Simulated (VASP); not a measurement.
# KCuCl3 (Pm-3m) in VASP: single point with PBEsol

Aim: the single point of KCuCl3 with PBEsol.

All numbers are computed with VASP 6.6.1; they aren't measurements. Logs are shortened: lines on timing, memory, paths and dates and some standing lists are left out, and cuts for length are marked.

## 1. The crystal as given

It takes space group Pm-3m (No. 221, cubic). Conventional cell: a = 4.798 Å, b = 4.798 Å, c = 4.798 Å, α = 90.00°, β = 90.00°, γ = 90.00°. Around K (site symmetry m-3m) lie 12 Cl at 3.39 Å. Around Cu (site symmetry m-3m) lie 6 Cl at 2.40 Å. Around Cl (site symmetry 4/mmm) lie 2 Cu at 2.40 Å.

The cell comes from a database or a generator and needn't be the stable form of this composition.

## 2. Single point, PBEsol

The input, INCAR:

```
PREC     = Accurate       # precision mode
ENCUT    = 520            # plane-wave cutoff, eV
EDIFF    = 1E-6           # SCF threshold, eV
ISMEAR   = 1              # smearing method
SIGMA    = 0.1            # smearing width, eV
LREAL    = False          # projectors in reciprocal space
LASPH    = True           # aspherical terms in the spheres
NELM     = 100            # most SCF steps
ALGO     = Normal         # electronic algorithm
ISIF     = 2              # what is computed and relaxed
LWAVE    = False          # write WAVECAR
LCHARG   = True           # write CHGCAR
GGA      = PS             # functional
LELF     = True           # ELF
LVHAR    = True         
NBANDS   = 28             # bands
```

The input, KPOINTS:

```
Automatic mesh
0
Gamma
  5 5 5
```

The input, POSCAR:

```
KCuCl3
1.0
    4.7980520000      0.0000000000      0.0000000000
    0.0000000000      4.7980520000      0.0000000000
    0.0000000000      0.0000000000      4.7980520000
K Cu Cl
1 1 3
Direct
    0.0000000000      0.0000000000      0.0000000000
    0.5000000000      0.5000000000      0.5000000000
    0.0000000000      0.5000000000      0.5000000000
    0.5000000000      0.0000000000      0.5000000000
    0.5000000000      0.5000000000      0.0000000000
```

Potentials or basis: VASP PAW PBE potentials, release 64 (K_sv, Cu, Cl).

Started as:

```
$ cat potpaw_PBE.64/K_sv/POTCAR potpaw_PBE.64/Cu/POTCAR potpaw_PBE.64/Cl/POTCAR > POTCAR
$ mpirun -np 1 vasp_std > vasp.out
```

OUTCAR:

```text
PREC = Accurate
   ENCUT = 520
   EDIFF = 1E-6
   ISMEAR = 1
   LREAL = False
   LASPH = True
   NELM = 100
   ISIF = 2
   GGA = PS

 ion  position               nearest neighbor table
   1  0.000  0.000  0.000-
   2  0.500  0.500  0.500-   3 2.40   4 2.40   5 2.40   5 2.40   4 2.40   3 2.40
   3  0.000  0.500  0.500-   2 2.40   2 2.40
   4  0.500  0.000  0.500-   2 2.40   2 2.40
   5  0.500  0.500  0.000-   2 2.40   2 2.40

  LATTYP: Found a simple cubic cell.
 ALAT       =     4.7980520000

  Lattice vectors:

 A1 = (   4.7980520000,   0.0000000000,   0.0000000000)
 A2 = (   0.0000000000,   4.7980520000,   0.0000000000)
 A3 = (   0.0000000000,   0.0000000000,   4.7980520000)

Analysis of symmetry for initial positions (statically):
=====================================================================
 Subroutine PRICEL returns:
 Original cell was already a primitive cell.

 Routine SETGRP: Setting up the symmetry group for a
 simple cubic supercell.

 Subroutine GETGRP returns: Found 48 space group operations
 (whereof 48 operations were pure point group operations)
 out of a pool of 48 trial point group operations.

The static configuration has the point symmetry O_h .

Analysis of symmetry for dynamics (positions and initial velocities):
=====================================================================
 Subroutine PRICEL returns:
 Original cell was already a primitive cell.

 Routine SETGRP: Setting up the symmetry group for a
 simple cubic supercell.

 Subroutine GETGRP returns: Found 48 space group operations
 (whereof 48 operations were pure point group operations)
 out of a pool of 48 trial point group operations.

The dynamic configuration has the point symmetry O_h .

 Subroutine INISYM returns: Found 48 space group operations
 (whereof 48 operations are pure point group operations),
 and found     1 'primitive' translations

----------------------------------------------------------------------------------------

                                     Primitive cell

  volume of cell :     110.4574

  direct lattice vectors                    reciprocal lattice vectors
     4.798052000  0.000000000  0.000000000     0.208417916  0.000000000  0.000000000
     0.000000000  4.798052000  0.000000000     0.000000000  0.208417916  0.000000000
     0.000000000  0.000000000  4.798052000     0.000000000  0.000000000  0.208417916

[... 74 lines left out ...]
   EDIFF  = 0.1E-05   stopping-criterion for ELM
   LREAL  =      F    real-space projection
   EDIFFG = 0.1E-04   stopping-criterion for IOM
   NSW    =      0    number of steps for IOM
   IBRION =     -1    ionic relax: 0-MD 1-quasi-New 2-CG
   NFREE  =      0    steps in history (QN), initial steepest desc. (CG)
   ISIF   =      2    stress and relaxation
   ISYM   =      2    0-nonsym 1-usesym 2-fastsym
   POTIM  = 0.5000    time-step for ionic-motion
   TEBEG  =    0.0;   TEEND  =   0.0 temperature during run
   PSTRESS=    0.0 pullay stress
   NELECT =      41.0000    total number of electrons
   NUPDOWN=      -1.0000    fix difference up-down
   EMIN   =  10.00;   EMAX   =-10.00  energy-range for DOS
   EFERMI =   0.00;   METHOD = LEGACY
   ISMEAR =     1;   SIGMA  =   0.10  broadening in eV -4-tet -1-fermi 0-gaus
   EFERMI_NEDOS =   21; number of points for ismear=-14 and -15
   IALGO  =     38    algorithm
   IMIX   =      4    mixing-type and parameters
     AMIX     =   0.40;   BMIX     =  1.00
     AMIX_MAG =   1.60;   BMIX_MAG =  1.00
  volume/ion in A,a.u.               =      22.09       149.08
  Fermi-wavevector in a.u.,A,eV,Ry     =   1.176534  2.223327 18.833625  1.384232
  Thomas-Fermi vector in A             =   2.312896
   LORBIT       =      0    0 simple, 1 ext, 2 COOP (PROOUT), +10 PAW based schemes
   GGA     = PS    functional components
   LHFCALC =     F    Hartree Fock is set to
   AEXX    =    0.0000 exact exchange contribution
   IVDW    =     0    specifies the selected vdW correction
   LEPSILON=     F    determine dielectric tensor
   LRPA    =     F    only Hartree local field effects (RPA)
 non-spin polarized calculation
 Methfessel and Paxton  Order N= 1 SIGMA  =   0.10
  energy-cutoff  :      520.00
  volume of cell :      110.46
 maximum number of plane-waves:      2995
 NGX is ok and might be reduce to    36
   NGX = 17   NGY = 17   NGZ = 17

 number of electron      41.0000012 magnetization

 Free energy of the ion-electron system (eV)
  ---------------------------------------------------
  ext. energy  EPLUGINS =         0.00000000
  ---------------------------------------------------
  free energy    TOTEN  =       -16.98777010 eV

  energy without entropy =      -16.98478304  energy(sigma->0) =      -16.98677442

 E-fermi :   1.3624     XC(G=0):  -9.2635

 val. band max:        1.3592204776   @ k =   0.4000   0.2000   0.2000
 cond. band min:       2.0140837474   @ k =   0.4000   0.4000   0.4000
 fundamental gap:      0.6548632698
 Fermi energy:         1.3624291064

 k-point     1 :       0.0000    0.0000    0.0000
  band No.  band energies     occupation
      1     -26.7357      2.00000
      2     -13.3856      2.00000
      3     -12.2429      2.00000
      4     -12.2429      2.00000
      5     -10.2971      2.00000
      6     -10.2971      2.00000
[... 299 lines left out ...]
     27      10.5190      0.00000
     28      10.5191      0.00000

------------------------ aborting loop because EDIFF is reached ----------------------------------------

  FORCE on cell =-STRESS in cart. coord.  units (eV):
  Direction    XX          YY          ZZ          XY          YZ          ZX
  --------------------------------------------------------------------------------------
  -------------------------------------------------------------------------------------
  Total       -0.8800185     -0.8800185     -0.8800185      0.0000000      0.0000000      0.0000000
  in kB      -12.7646098    -12.7646098    -12.7646098      0.0000000      0.0000000      0.0000000
  external PRESSURE =     -12.7646098 kB  Pullay stress =       0.0000000 kB

 VOLUME and BASIS-vectors are now :
 -----------------------------------------------------------------------------
  energy-cutoff  :      520.00
  volume of cell :      110.46
      direct lattice vectors                 reciprocal lattice vectors
     4.798052000  0.000000000  0.000000000     0.208417916  0.000000000  0.000000000
     0.000000000  4.798052000  0.000000000     0.000000000  0.208417916  0.000000000
     0.000000000  0.000000000  4.798052000     0.000000000  0.000000000  0.208417916

 POSITION                                       TOTAL-FORCE (eV/Angst)
 -----------------------------------------------------------------------------------
      0.00000      0.00000      0.00000         0.000000      0.000000      0.000000
      2.39903      2.39903      2.39903         0.000000      0.000000      0.000000
      0.00000      2.39903      2.39903         0.000000      0.000000      0.000000
      2.39903      0.00000      2.39903         0.000000      0.000000      0.000000
      2.39903      2.39903      0.00000         0.000000      0.000000      0.000000
 -----------------------------------------------------------------------------------
    total drift:                                0.000000      0.000000      0.000000

  FREE ENERGIE OF THE ION-ELECTRON SYSTEM (eV)
  ---------------------------------------------------
  free  energy   TOTEN  =       -16.9877701017 eV

  energy  without entropy=      -16.9847830417  energy(sigma->0) =      -16.98677442
```

Run time: 32 s. Hardware: 1 thread of Intel Xeon Platinum 8375C at 2.90GHz (Ice Lake), shared host; peak memory 0.21 GiB.

What came out:

| Item | Value |
| --- | --- |
| Free energy | -16.9878 eV |
| Pressure | -1.3 GPa |
| Band gap on the k mesh | none (metal or under the smearing width) |

Caveat: the PAW data sets were made with another functional, which shifts forces and pressure a little; an odd number of electrons without spin polarisation forces a metal; a magnetic or distorted state may lie lower; the run has no spin polarisation; semilocal functionals often make such compounds metallic where correlation or magnetic order opens a gap, which also shifts bond lengths. With open d or f shells a metallic result of PBEsol can be an artefact of self-interaction; +U or a hybrid may open a gap.
